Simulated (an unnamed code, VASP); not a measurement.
# CoSi2 in two plane-wave programs

Wanted: the spread between two codes on one cell, functional and k mesh. The cell is taken from a series of runs on this material, whose earlier steps may have relaxed, scaled, displaced or heated it; both programs get it as it stands.

Program: the unnamed code. Level of theory: plane waves, with VASP 6.6.1 beside it; PBEsol. Results are calculated unless marked as measured.

### 1. Starting point

The structure is tetragonal, space group I4/mmm (No. 139). The conventional cell has a = 3.832 Å, b = 3.832 Å, c = 5.194 Å, α = 90.00°, β = 90.00°, γ = 90.00°. Nearest to Si lie 4 Co at 2.31 Å. Nearest to Co lie 8 Si at 2.31 Å. Farther neighbours are not listed.

As a file:

```cif
data_structure
_symmetry_space_group_name_H-M 'I4/mmm'
_symmetry_Int_Tables_number 139
_cell_length_a 3.8317
_cell_length_b 3.8317
_cell_length_c 5.1936
_cell_angle_alpha 90.000
_cell_angle_beta 90.000
_cell_angle_gamma 90.000
_cell_volume 76.25
loop_
_atom_site_label
_atom_site_type_symbol
_atom_site_symmetry_multiplicity
_atom_site_Wyckoff_symbol
_atom_site_fract_x
_atom_site_fract_y
_atom_site_fract_z
_atom_site_occupancy
Si1 Si 4 d 0.00000 0.50000 0.25000 1
Co1 Co 2 a 0.00000 0.00000 0.00000 1
```

### 2. VASP: zone-centre phonons, PBEsol

Second derivatives magnify differences that forces hide, and they need a tight electronic threshold.

Lines of VASP's logs that name or quote its potential files are left out.

INCAR

```
SYSTEM = CoSi2
PREC = Accurate
ENCUT = 600
EDIFF = 1E-08
NELM = 120
ISMEAR = 1
SIGMA = 0.2
LREAL = .FALSE.
ALGO = Normal
GGA = PS
NBANDS = 14
LASPH = .TRUE.
LORBIT = 11
LWAVE = .FALSE.
LCHARG = .FALSE.
ISIF = 2
IBRION = 8
GGA_COMPAT = .FALSE.
KPAR = 2
```

POSCAR

```
CoSi2
1.0
    0.0000000000      2.7094005243      2.5968152036
    2.7094005243      0.0000000000      2.5968152036
    2.7094005243      2.7094005243      0.0000000000
Si Co
2 1
Direct
    0.2500000000      0.2500000000      0.2500000000
    0.7500000000      0.7500000000      0.7500000000
    0.0000000000      0.0000000000      0.0000000000
```

KPOINTS

```
Automatic mesh
0
Gamma
16 16 16
0 0 0
```

PAW data sets: Si and Co (PBE family, release 64).

On the command line:

```
$ mpirun -np 2 vasp_std
```

Numbers of over 12 decimals in the logs are rounded to 6 here.

What it wrote:

```text
[banner, memory and clock lines left out]
running    2 mpi-ranks, on    1 nodes
 distrk:  each k-point on    1 cores,    2 groups
 distr:  one band on    1 cores,    1 groups

 POSCAR found type information on POSCAR SiCo
 POSCAR found :  2 types and       3 ions
|                                                                             |
|               ----> ADVICE to this user running VASP <----                  |
|                                                                             |
|     You enforced a specific xc type in the INCAR file but a different       |
|     [... a line on the potential file left out ...]
|     I HOPE YOU KNOW WHAT YOU ARE DOING!                                     |
|                                                                             |

 LDA part: xc-table for (Slater+PW92), standard interpolation
 POSCAR, INCAR and KPOINTS ok, starting setup
 FFT: planning ... GRIDC
 FFT: planning ... GRID_SOFT
 FFT: planning ... GRID
 WAVECAR not read
 entering main loop
       N       E                     dE             d eps       ncg     rms          rms(c)
DAV:   1     0.691035772366E+02    0.69104E+02   -0.76144E+03  9788   0.130E+03
DAV:   2    -0.184917940379E+02   -0.87595E+02   -0.79714E+02 10210   0.240E+02
DAV:   3    -0.225224863114E+02   -0.40307E+01   -0.39141E+01 12986   0.574E+01
DAV:   4    -0.226027062912E+02   -0.80220E-01   -0.80111E-01 11594   0.760E+00
DAV:   5    -0.226051356955E+02   -0.24294E-02   -0.24291E-02 13102   0.142E+00    0.152E+01
DAV:   6    -0.264805804540E+02   -0.38754E+01   -0.33708E+01 11112   0.125E+02    0.184E+01
DAV:   7    -0.209896744791E+02    0.54909E+01   -0.14567E+01 12488   0.973E+01    0.344E+00
DAV:   8    -0.210012980334E+02   -0.11624E-01   -0.10430E+00 12168   0.770E+00    0.197E+00
DAV:   9    -0.209609968146E+02    0.40301E-01   -0.10773E-01 12080   0.650E+00    0.479E-01
DAV:  10    -0.209604680313E+02    0.52878E-03   -0.77842E-03 14608   0.138E+00    0.129E-01
DAV:  11    -0.209602581063E+02    0.20993E-03   -0.79632E-04 13970   0.547E-01    0.434E-02
DAV:  12    -0.209602717907E+02   -0.13684E-04   -0.51616E-05 12042   0.618E-02    0.213E-02
DAV:  13    -0.209602690273E+02    0.27634E-05   -0.51160E-06 14816   0.324E-02    0.633E-03
DAV:  14    -0.209602689724E+02    0.54846E-07   -0.12022E-06 15370   0.154E-02    0.288E-03
DAV:  15    -0.209602690648E+02   -0.92382E-07   -0.12824E-07 14884   0.644E-03    0.791E-04
DAV:  16    -0.209602690837E+02   -0.18874E-07   -0.10540E-08  7202   0.141E-03    0.284E-04
DAV:  17    -0.209602690845E+02   -0.77762E-09   -0.48079E-09  6446   0.590E-04
   1 F= -.20960269E+02 E0= -.20960496E+02  d E =0.681986E-03
 Linear response reoptimize wavefunctions to high precision
DAV:   1    -0.209602690855E+02   -0.10662E-08   -0.58401E-10  7652   0.320E-04
DAV:   2    -0.209602690856E+02   -0.14779E-10   -0.12918E-10  6146   0.101E-04
 Linear response DOF=           4
 Linear response progress:
  Degree of freedom:   1/  4
       N       E                     dE             d eps       ncg     rms          rms(c)
RMM:   1    -0.205554669484E-01   -0.20555E-01    0.25344E-02 76671   0.129E+00
RMM:   2    -0.178232288420E-01    0.27322E-02   -0.10459E-03 43372   0.579E-01    0.967E-02
RMM:   3    -0.180200038981E-01   -0.19678E-03   -0.53296E-04 51002   0.176E-01    0.519E-02
RMM:   4    -0.182193642015E-01   -0.19936E-03   -0.87664E-05 47700   0.729E-02    0.850E-03
RMM:   5    -0.182070062034E-01    0.12358E-04   -0.75181E-06 53165   0.215E-02    0.551E-03
RMM:   6    -0.181819388403E-01    0.25067E-04   -0.15749E-06 51926   0.956E-03    0.176E-03
RMM:   7    -0.181878302927E-01   -0.58915E-05   -0.89181E-08 46965   0.469E-03    0.846E-04
RMM:   8    -0.181945790504E-01   -0.67488E-05   -0.14238E-07 50717   0.253E-03    0.421E-04
RMM:   9    -0.181932467040E-01    0.13323E-05   -0.87805E-09 54395   0.780E-04    0.793E-05
RMM:  10    -0.181933088007E-01   -0.62097E-07    0.46629E-09 57869   0.241E-04    0.266E-05
RMM:  11    -0.181933315604E-01   -0.22760E-07    0.44427E-09 55525   0.702E-05    0.139E-05
RMM:  12    -0.181932991205E-01    0.32440E-07    0.13504E-09 58316   0.301E-05    0.285E-06
RMM:  13    -0.181932811702E-01    0.17950E-07    0.12828E-09 56685   0.135E-05    0.141E-06
RMM:  14    -0.181932833450E-01   -0.21748E-08    0.10734E-09 49411   0.831E-06    0.394E-07
 first order change of Fermi-energy  -0.24199E-04
 force on displaced ion       1 direction 1 :  -7.986  -0.000  -0.000
 Linear response progress:
  Degree of freedom:   2/  4
       N       E                     dE             d eps       ncg     rms          rms(c)
RMM:   1    -0.202551830986E-01   -0.20255E-01    0.36121E-02 43425   0.129E+00
RMM:   2    -0.179613358905E-01    0.22938E-02   -0.79914E-04 24561   0.559E-01    0.105E-01
RMM:   3    -0.181761903827E-01   -0.21485E-03   -0.51157E-04 28590   0.172E-01    0.547E-02
RMM:   4    -0.183855188364E-01   -0.20933E-03   -0.92323E-05 27154   0.725E-02    0.918E-03
RMM:   5    -0.183731606244E-01    0.12358E-04   -0.78698E-06 29807   0.217E-02    0.549E-03
RMM:   6    -0.183588719690E-01    0.14289E-04   -0.15416E-06 25174   0.143E-02    0.526E-03
RMM:   7    -0.183577142390E-01    0.11577E-05   -0.38875E-07 23735   0.100E-02    0.698E-04
RMM:   8    -0.183650728914E-01   -0.73587E-05   -0.11676E-07 29446   0.261E-03    0.480E-04
RMM:   9    -0.183640499059E-01    0.10230E-05   -0.18227E-08 30139   0.925E-04    0.132E-04
RMM:  10    -0.183636123281E-01    0.43758E-06   -0.76589E-10 30279   0.407E-04    0.546E-05
RMM:  11    -0.183637122623E-01   -0.99934E-07   -0.20239E-11 30255   0.144E-04    0.141E-05
RMM:  12    -0.183637041915E-01    0.80708E-08    0.66301E-10 32906   0.451E-05    0.102E-05
 first order change of Fermi-energy  -0.18341E-03
 force on displaced ion       1 direction 3 :  -0.000  -0.000  -9.991
 Linear response progress:
  Degree of freedom:   3/  4
       N       E                     dE             d eps       ncg     rms          rms(c)
RMM:   1    -0.175832069524E+00   -0.17583E+00   -0.13447E-01 28440   0.267E+00
RMM:   2    -0.172117762382E+00    0.37143E-02   -0.30186E-03 24723   0.734E-01    0.192E-01
RMM:   3    -0.172046503519E+00    0.71259E-04   -0.58136E-04 27131   0.180E-01    0.112E-01
RMM:   4    -0.172626302909E+00   -0.57980E-03   -0.35183E-04 28794   0.131E-01    0.989E-03
RMM:   5    -0.172605728428E+00    0.20574E-04   -0.16609E-05 29065   0.349E-02    0.507E-03
RMM:   6    -0.172599015504E+00    0.67129E-05   -0.12288E-06 27134   0.116E-02    0.429E-03
RMM:   7    -0.172582887414E+00    0.16128E-04   -0.41880E-07 26186   0.774E-03    0.979E-04
RMM:   8    -0.172572482041E+00    0.10405E-04   -0.10174E-07 30017   0.222E-03    0.445E-04
RMM:   9    -0.172567463405E+00    0.50186E-05   -0.11515E-08 27807   0.947E-04    0.127E-04
RMM:  10    -0.172567570011E+00   -0.10661E-06   -0.26654E-09 29248   0.311E-04    0.372E-05
RMM:  11    -0.172567642668E+00   -0.72657E-07   -0.16836E-09 30664   0.132E-04    0.159E-05
RMM:  12    -0.172567525238E+00    0.11743E-06   -0.15596E-09 31246   0.501E-05    0.381E-06
RMM:  13    -0.172567500973E+00    0.24266E-07   -0.16970E-09 33413   0.241E-05    0.164E-06
RMM:  14    -0.172567500668E+00    0.30464E-09   -0.15369E-09 29582   0.209E-05    0.646E-07
 first order change of Fermi-energy   0.19906E-03
 force on displaced ion       3 direction 1 : -11.719   0.000   0.000
 Linear response progress:
  Degree of freedom:   4/  4
       N       E                     dE             d eps       ncg     rms          rms(c)
RMM:   1    -0.175457700460E+00   -0.17546E+00   -0.13084E-01 15995   0.265E+00
RMM:   2    -0.172314561222E+00    0.31431E-02   -0.28686E-03 13950   0.708E-01    0.191E-01
RMM:   3    -0.172252558128E+00    0.62003E-04   -0.51689E-04 15310   0.171E-01    0.112E-01
RMM:   4    -0.172876018092E+00   -0.62346E-03   -0.36196E-04 16134   0.134E-01    0.841E-03
RMM:   5    -0.172838989543E+00    0.37029E-04   -0.14233E-05 16296   0.332E-02    0.482E-03
RMM:   6    -0.172816416882E+00    0.22573E-04   -0.11279E-06 16632   0.822E-03    0.169E-03
RMM:   7    -0.172803768151E+00    0.12649E-04   -0.10487E-07 14548   0.386E-03    0.112E-03
RMM:   8    -0.172797209237E+00    0.65589E-05   -0.26100E-08 14149   0.210E-03    0.334E-04
RMM:   9    -0.172793760137E+00    0.34491E-05   -0.68926E-09 16664   0.712E-04    0.441E-05
RMM:  10    -0.172793708344E+00    0.51794E-07   -0.92160E-10 17554   0.163E-04    0.218E-05
RMM:  11    -0.172793485556E+00    0.22279E-06   -0.78121E-10 17017   0.609E-05    0.427E-06
RMM:  12    -0.172793534453E+00   -0.48896E-07   -0.68678E-10 17617   0.299E-05    0.221E-06
RMM:  13    -0.172793518504E+00    0.15948E-07   -0.75416E-10 17947   0.196E-05    0.568E-07
RMM:  14    -0.172793516152E+00    0.23528E-08   -0.19134E-09 15829   0.158E-05    0.313E-07
 first order change of Fermi-energy   0.32497E-04
 force on displaced ion       3 direction 3 :   0.000   0.000 -11.852
 Linear response finished
```

OUTCAR, selected parts (step 2):

```text
ion  position               nearest neighbor table
   1  0.250  0.250  0.250-   3 2.31   3 2.31   3 2.31   3 2.31   2 2.60   2 2.60   2 2.71   2 2.71
                             2 2.71   2 2.71
   2  0.750  0.750  0.750-   3 2.31   3 2.31   3 2.31   3 2.31   1 2.60   1 2.60   1 2.71   1 2.71
                             1 2.71   1 2.71
   3  0.000  0.000  0.000-   2 2.31   2 2.31   2 2.31   1 2.31   2 2.31   1 2.31   1 2.31   1 2.31

  LATTYP: Found a body centered tetragonal cell.
 ALAT       =     3.8316709674
 C/A-ratio  =     1.3554479107

 Subroutine GETGRP returns: Found 16 space group operations
 (whereof 16 operations were pure point group operations)

The static configuration has the point symmetry D_4h.

 Found    349 irreducible k-points:

   k-points           NKPTS =    349   k-points in BZ     NKDIM =    349   number of bands    NBANDS=     14

   dimension x,y,z NGX =    30 NGY =   30 NGZ =   32
   dimension x,y,z NGXF=    60 NGYF=   60 NGZF=   64

   ENCUT  =  600.0 eV  44.10 Ry    6.64 a.u.   7.50  7.50  7.65*2*pi/ulx,y,z

   NELECT =      17.0000    total number of electrons

 k-points in reciprocal lattice and weights: Automatic mesh
   0.00000000  0.00000000  0.00000000       0.000
   0.06250000  0.00000000  0.00000000       0.002
   0.12500000  0.00000000  0.00000000       0.002
   0.18750000  0.00000000  0.00000000       0.002
   0.25000000  0.00000000  0.00000000       0.002
   0.31250000  0.00000000  0.00000000       0.002
   0.37500000  0.00000000  0.00000000       0.002
   0.43750000  0.00000000  0.00000000       0.002
   0.50000000  0.00000000  0.00000000       0.001
[...]
-0.31250000  0.18750000  0.50000000       0.001
  -0.25000000  0.25000000  0.50000000       0.000

 average (electrostatic) potential at core
       1 -79.0940       2 -79.0940       3 -77.9859

  Total       -1.0842668     -1.0842668      0.0106556      0.0000000      0.0000000     -0.0000000
  in kB      -45.5647788    -45.5647788      0.4477882      0.0000000      0.0000000     -0.0000000
  external PRESSURE =     -30.2272564 kB  Pullay stress =       0.0000000 kB

  energy-cutoff  :      600.00
  volume of cell :       38.13
      direct lattice vectors                 reciprocal lattice vectors
     0.000000000  2.709400524  2.596815204    -0.184542667  0.184542667  0.192543543
     2.709400524  0.000000000  2.596815204     0.184542667 -0.184542667  0.192543543
     2.709400524  2.709400524  0.000000000     0.184542667  0.184542667 -0.192543543

 POSITION                                       TOTAL-FORCE (eV/Angst)
 -----------------------------------------------------------------------------------
      1.35470      1.35470      1.29841         0.000000     -0.000000      0.000000
      4.06410      4.06410      3.89522         0.000000     -0.000000     -0.000000
      0.00000      0.00000      0.00000        -0.000000      0.000000     -0.000000
 -----------------------------------------------------------------------------------
    total drift:                                0.000000     -0.000000     -0.000000

 Eigenvectors and eigenvalues of the dynamical matrix
 ----------------------------------------------------

   1 f  =   11.060217 THz    69.493396 2PiTHz  368.929142 cm-1    45.741363 meV
             X         Y         Z           dx          dy          dz
      1.354700  1.354700  1.298408    -0.000000    0.000000   -0.707107
      4.064101  4.064101  3.895223     0.000000   -0.000000    0.707107
      0.000000  0.000000  0.000000    -0.000000    0.000000    0.000000

   2 f  =   10.034983 THz    63.051658 2PiTHz  334.731002 cm-1    41.501336 meV
             X         Y         Z           dx          dy          dz
      1.354700  1.354700  1.298408    -0.000000    0.000000   -0.505928
      4.064101  4.064101  3.895223    -0.000000    0.000000   -0.505928
      0.000000  0.000000  0.000000    -0.000000   -0.000000    0.698623

   3 f  =    9.980922 THz    62.711985 2PiTHz  332.927733 cm-1    41.277759 meV
             X         Y         Z           dx          dy          dz
      1.354700  1.354700  1.298408    -0.000000   -0.506033   -0.000000
      4.064101  4.064101  3.895223    -0.000000   -0.506033   -0.000000
      0.000000  0.000000  0.000000     0.000000    0.698471    0.000000

   4 f  =    9.980922 THz    62.711985 2PiTHz  332.927733 cm-1    41.277759 meV
             X         Y         Z           dx          dy          dz
      1.354700  1.354700  1.298408     0.506033   -0.000000    0.000000
      4.064101  4.064101  3.895223     0.506033   -0.000000   -0.000000
      0.000000  0.000000  0.000000    -0.698471    0.000000    0.000000

   5 f  =    9.379351 THz    58.932203 2PiTHz  312.861485 cm-1    38.789863 meV
             X         Y         Z           dx          dy          dz
      1.354700  1.354700  1.298408    -0.122324    0.696446    0.000000
      4.064101  4.064101  3.895223     0.122324   -0.696446   -0.000000
      0.000000  0.000000  0.000000     0.000000   -0.000000   -0.000000

   6 f  =    9.379351 THz    58.932203 2PiTHz  312.861485 cm-1    38.789863 meV
             X         Y         Z           dx          dy          dz
      1.354700  1.354700  1.298408     0.696446    0.122324   -0.000000
      4.064101  4.064101  3.895223    -0.696446   -0.122324    0.000000
      0.000000  0.000000  0.000000    -0.000000   -0.000000   -0.000000

   7 f/i=    0.000773 THz     0.004855 2PiTHz    0.025774 cm-1     0.003196 meV
             X         Y         Z           dx          dy          dz
      1.354700  1.354700  1.298408     0.000000    0.000000    0.494001
      4.064101  4.064101  3.895223     0.000000    0.000000    0.494001
      0.000000  0.000000  0.000000     0.000000    0.000000    0.715490

   8 f/i=    0.001353 THz     0.008504 2PiTHz    0.045145 cm-1     0.005597 meV
             X         Y         Z           dx          dy          dz
      1.354700  1.354700  1.298408     0.412098    0.272225   -0.000000
      4.064101  4.064101  3.895223     0.412098    0.272225   -0.000000
      0.000000  0.000000  0.000000     0.597118    0.394446   -0.000000

   9 f/i=    0.001353 THz     0.008504 2PiTHz    0.045145 cm-1     0.005597 meV
             X         Y         Z           dx          dy          dz
      1.354700  1.354700  1.298408     0.272225   -0.412098    0.000000
      4.064101  4.064101  3.895223     0.272225   -0.412098    0.000000
      0.000000  0.000000  0.000000     0.394446   -0.597118    0.000000

 ELASTIC MODULI CONTR FROM IONIC RELAXATION (kBar)
 Direction    XX          YY          ZZ          XY          YZ          ZX
 --------------------------------------------------------------------------------
 XX           0.0000      0.0000      0.0000      0.0000      0.0000      0.0000
 YY           0.0000      0.0000      0.0000      0.0000      0.0000      0.0000
 ZZ           0.0000      0.0000      0.0000      0.0000      0.0000      0.0000
 XY           0.0000      0.0000      0.0000   -415.5941     -0.0000      0.0000
 YZ           0.0000      0.0000      0.0000     -0.0000   -649.1713      0.0000
 ZX           0.0000      0.0000      0.0000      0.0000      0.0000   -646.9609
 --------------------------------------------------------------------------------
```

This run has no spin polarisation, so a moment on Co, if there is one, isn't seen. Its electron count is odd, so without a moment it is a metal by construction.

(Continued in part 2 of 2.)

[Lines on the potential files, build, host, timing and source positions are cut from VASP's logs without a mark.]

[Logs are printed without paths, hosts, clocks, repeated set-up lines and the standing remarks that a program may print on its own settings, such as how far it seeks lower states.]

[Hosts, paths, dates, database ids (printed as entryN), source tags and the programs' standing remarks are cut or masked in the printed files.]

[VASP runs that did not converge can be left out without a line of their own.]
